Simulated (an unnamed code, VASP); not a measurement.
# Cross-check of Se (Selenium) between VASP and the unnamed code, part 2 of 2

Wanted: the spread between two codes on one cell, functional and k mesh. The cell is taken from a series of runs on this material, whose earlier steps may have relaxed, scaled, displaced or heated it; both programs get it as it stands.

VASP 6.6.1 and the unnamed code.

So far: Set-up; VASP: zone-centre phonons, PBE.

**3. The unnamed code: zone-centre phonons, PBE**

Level of this step: the unnamed code beside VASP: Kohn-Sham DFT, plane waves, PBE (unnamed code).

The unnamed code runs on its PAW soft_1 files.

The same cell, functional and mesh now go to the unnamed code, which takes its cutoff from its data sets.

File input.yaml:

```yaml
crystal:
  lattice:
    - [4.5261785362, 0.0, 0.0]
    - [-2.2630892681, 3.9197855944, 0.0]
    - [0.0, 0.0, 5.0434115679]
  atoms:
    - { symbol: Se, position: [0.2185763889, 0.0, 0.3333333333] }
    - { symbol: Se, position: [0.0, 0.2185763889, 0.6666666667] }
    - { symbol: Se, position: [0.7814236111, 0.7814236111, 0.0] }
kpoints:
  mp_grid: { grid: [9, 9, 6] }
hamiltonian:
  xc: pbe
  pseudopotentials: { kind: paw, paw: { folder: soft_1 } }
scf:
  occupations: { method: fixed }
output:
  eigenvalues: true
phonons:
  method: dfpt
```

The run is started by

```sh
dft run input.yaml --threads 8 --pin off --max-ram 16384MiB --backend cpu --events-out ev --progress --plain --runs-dir out
```

Numbers of over 12 decimals in the logs are rounded to 6 here.

The program printed:

```text
zone centre: on kpoints.mp_grid the ground state, and the responses unless they are solved on pairs of k-points, stand on 140 of the mesh's 486 k-points, reduced under 2 symmetry operations, with k and −k counted as one. Each operation leaves every solved displacement unchanged or reverses it
Engine: dft, aarch64-unknown-linux-gnu
Pseudopotentials: kind: paw
Pseudopotential: Se, paw, valence charge 16, recommended cutoff 420 eV (normal), soft_1/Se.paw
Functional definition: PBE
  parameter kappa = 0.804
  parameter beta = 0.066725
  exchange = pbe_x(kappa = kappa, mu = beta*pi^2/3)
  correlation = pbe_c(beta = beta)
Crystal: 3 atoms, lattice volume = 89.478 Å³
Basis set: ecut = 420 eV, 1787 PW (Γ), exchange–correlation on 64×64×72 points (8 copies of the dense FFT grid, shifted against one another)
Bands: 29, of which v1, the nominal top of the filled ones, is band 24 counted from 1 (23 counted from 0)
Symmetry: 6 space group operations
k-points: 140 of 486 (irreducible under 2 space group operations, time reversal used)
Non-local potential: Se, projectors of the file, l = 0: 2, l = 1: 2, l = 2: 3, l = 3: 1
PAW form: soft (Blöchl's): semilocal exchange-correlation on the pseudo side does not see the compensation charge
PAW one-centre angular grid: Se, 590 points (default); XC on 64 Gauss nodes
Initial density: superposition of atomic densities (chi_scale 0.1, normalization cell)
Initial wavefunctions: pseudopotential atomic-orbital guess
Functional: x = pbe(κ = 0.804, μ = 0.219515), c = pbe(β = 0.066725)
SCF iter   1: F=—  HF=-16407.349258 eV  |F-HF|=—  |Δ(HF+E_count)|=         —  Δρ=2.72e-2  dr2=4.18e-1  ethr=3.10e-3  ⟨swp⟩=4.7  Hψ=14650  notcnv=0  defer=320
preconditioner: auto → Resta (q_TF=auto, 2.459 Å⁻¹)  ε∞=3.6  [insulator: Δε(μ)=1.156 eV  Ē_g=10.234 eV  n_scr=20 (ndim 8)  ℏωp=16.7 eV  f_vac=0.108  ε∞_Penn≈3.6]
SCF iter   2: F=—  HF=-16407.284363 eV  |F-HF|=—  |Δ(HF+E_count)|=   6.49e-2  Δρ=1.50e-2  dr2=1.31e-1  ethr=8.70e-4  ⟨swp⟩=2.0  Hψ=5462  notcnv=0  defer=413
SCF iter   3: F=—  HF=-16407.266075 eV  |F-HF|=—  |Δ(HF+E_count)|=   1.83e-2  Δρ=1.52e-3  dr2=1.69e-3  ethr=2.72e-4  ⟨swp⟩=2.0  Hψ=5190  notcnv=0  defer=417
SCF iter   4: F=—  HF=-16407.267137 eV  |F-HF|=—  |Δ(HF+E_count)|=   1.06e-3  Δρ=5.50e-4  dr2=2.10e-4  ethr=3.53e-6  ⟨swp⟩=2.0  Hψ=7562  notcnv=0  defer=418
SCF iter   5: F=—  HF=-16407.267155 eV  |F-HF|=—  |Δ(HF+E_count)|=   1.82e-5  Δρ=1.95e-4  dr2=3.94e-5  ethr=4.37e-7  ⟨swp⟩=2.0  Hψ=7562  notcnv=0  defer=418
SCF iter   6: F=—  HF=-16407.267234 eV  |F-HF|=—  |Δ(HF+E_count)|=   7.86e-5  Δρ=5.26e-5  dr2=2.99e-6  ethr=8.21e-8  ⟨swp⟩=2.0  Hψ=5180  notcnv=0  defer=276
SCF iter   7: F=—  HF=-16407.267240 eV  |F-HF|=—  |Δ(HF+E_count)|=   6.33e-6  Δρ=1.05e-5  dr2=9.15e-8  ethr=6.22e-9  ⟨swp⟩=2.0  Hψ=7280  notcnv=0  defer=140
SCF iter   8: F=—  HF=-16407.267241 eV  |F-HF|=—  |Δ(HF+E_count)|=   2.31e-7  Δρ=2.10e-6  dr2=3.23e-9  ethr=1.91e-10  ⟨swp⟩=2.0  Hψ=7280  notcnv=0  defer=144
SCF iter   9: F=-16407.267241 eV  HF=-16407.267241 eV  |F-HF|=1.53e-10  |Δ(HF+E_count)|=   1.14e-8  Δρ=2.98e-7  dr2=5.70e-11  ethr=1.00e-12  ⟨swp⟩=10.2  Hψ=28736  notcnv=0
SCF 1 converged in 9 iterations: F = -16407.267241 eV  dr2 = 5.70e-11
  greatest PAW one-centre occupation: 1.000 electrons in one spin orbital (limit 2), on the Se atom at site 0 (counted from 0), in its partial waves of l = 2
DFPT response loops at Γ: preconditioner auto → Resta (q_TF=auto, 2.459 Å⁻¹)  ε∞=7.6 (no band partly filled); β = 1.00, the filter's whole step (`scf.mixing.beta` (0.50) is not read by the response loops at its default; to damp them type it under 1.00, their step now; it binds the ground state too); Broyden in place of MSR1
SCF converged after 9 iterations
Free energy (F): -16407.267241 eV
Harris-Foulkes:  -16407.267241 eV  (|F-HF|=1.53e-10)
Internal energy: -16407.267241 eV  (E = F + TS)
E sigma→0 (E₀):  -16407.267241 eV
Fermi energy:    5.321364 eV
--- Per-component energies (eV) ---
  E_band       = -1291.381783
  E_kinetic    = 327.266601
  E_local      = -8750.287791  (includes V_loc(G=0)·N_el)
  E_nonlocal   = -1060.540726
  E_hartree    = 4513.376329
  E_xc         = -252.874874
  E_vxc        = -267.754555  (∫ρ·V_xc dr)
  E_paw        = -6391.285833  (= ΣΔE_a)
  E_vpaw       = -566.816732  (= ΣTr[D̂ρ^β])
  E_aug_tail   = -0.001150  (compensation charges beyond the density's cutoff)
  E_ewald      = -4792.919797
  E_smearing   = -0.000000  (= −TS)
  E_closure    = 0.000000  (closes the sum)
  Σ components = -16407.267241   (vs F -16407.267241, Δ=0.00e0)
--- Band table (eV; the first three rows and the last of 140) ---
  k-point 0: bands = [... 20 lower, 1.9118, 3.4876, 3.4876, 5.0241, 7.2693, 7.2693, 7.6305, 11.2126, ... 1 higher]
  k-point 1: bands = [... 20 lower, 1.9637, 3.5467, 3.7249, 4.8270, 7.0756, 7.1004, 7.3997, 11.8129, ... 1 higher]
  k-point 2: bands = [... 20 lower, 2.0709, 3.7554, 4.1529, 4.3965, 6.7737, 6.8060, 6.9921, 12.0790, ... 1 higher]
  k-point 139: bands = [... 20 lower, 1.2271, 4.3492, 4.5715, 4.6939, 6.7913, 7.8028, 8.1892, 11.7376, ... 1 higher]
--- Phonons (Γ-DFPT): 3 representative perturbations + reference, on 140 of 486 k-points (Σ response iterations 9) ---
  k mesh reduced under 2 symmetry operations, with k and −k counted as one. Each operation leaves every solved displacement unchanged or reverses it
  ASR residual: 7.246e-5 → 0.000e0 eV/Å²; symmetrization residual: 4.485e-6 eV/Å²
  ASR residual per site (eV/Å²): 7.25e-5 7.25e-5 7.25e-5
  Γ frequencies (cm⁻¹): 0.00 0.00 0.00 85.84 127.23 127.23 217.95 217.95 230.71
  non-analytic LO–TO correction: not included (Born effective charges unavailable; polar crystals: no LO–TO splitting at Γ)
```

Elapsed: 22 s, on 8 threads of Arm Neoverse V1, shared host; peak memory 1.3 GiB.

**4. Comparison**

Known differences besides the potentials themselves: fixed occupations in the unnamed code, narrow Gaussian smearing in VASP; the data sets hold 48 valence electrons in the unnamed code (on its PAW soft_1 files) and 18 in VASP; the cutoff is 420 eV in the unnamed code and 500 eV in VASP. Total energies have different zeros and are not compared.

Both answers:

```tsv
quantity	unnamed code	VASP	difference
optical mode 1 (cm⁻¹)	85.8	85.3	+0.61 %
optical mode 2 to 3 (cm⁻¹)	127.2	127.0	+0.18 %
optical mode 4 to 5 (cm⁻¹)	217.9	220.0	-0.94 %
optical mode 6 (cm⁻¹)	230.7	232.5	-0.79 %
```

Modes are paired by rising frequency, not by their patterns, so a pair may set unlike modes beside each other; they are those without the splitting of longitudinal modes.

**5. Results**

| Item | Value |
| --- | --- |
| r.m.s. difference of the optical zone-centre modes, each program's sorted by frequency (zone-centre phonons, PBE) | 1.4 cm⁻¹ |
| difference in optical mode 4 to 5 (zone-centre phonons, PBE) | -0.9 % |

What this shows: The r.m.s. difference of the optical zone-centre modes, each program's sorted by frequency is 1.4 cm⁻¹ (zone-centre phonons, PBE). The data sets hold unlike numbers of valence electrons (48 in the unnamed code and 18 in VASP), so part of the differences may come from the potentials. Among the rows given in per cent, the largest difference of the zone-centre phonons, PBE pair is in optical mode 4 to 5, -0.9 %. How closely two codes agree says nothing of how well the functional describes the real material.

[Lines on the potential files, build, host, timing and source positions are cut from VASP's logs without a mark.]

[Logs are printed without paths, hosts, clocks, repeated set-up lines and the standing remarks that a program may print on its own settings, such as how far it seeks lower states.]

[Hosts, paths, dates, database ids (printed as entryN), source tags and the programs' standing remarks are cut or masked in the printed files.]

[VASP runs that did not converge can be left out without a line of their own.]
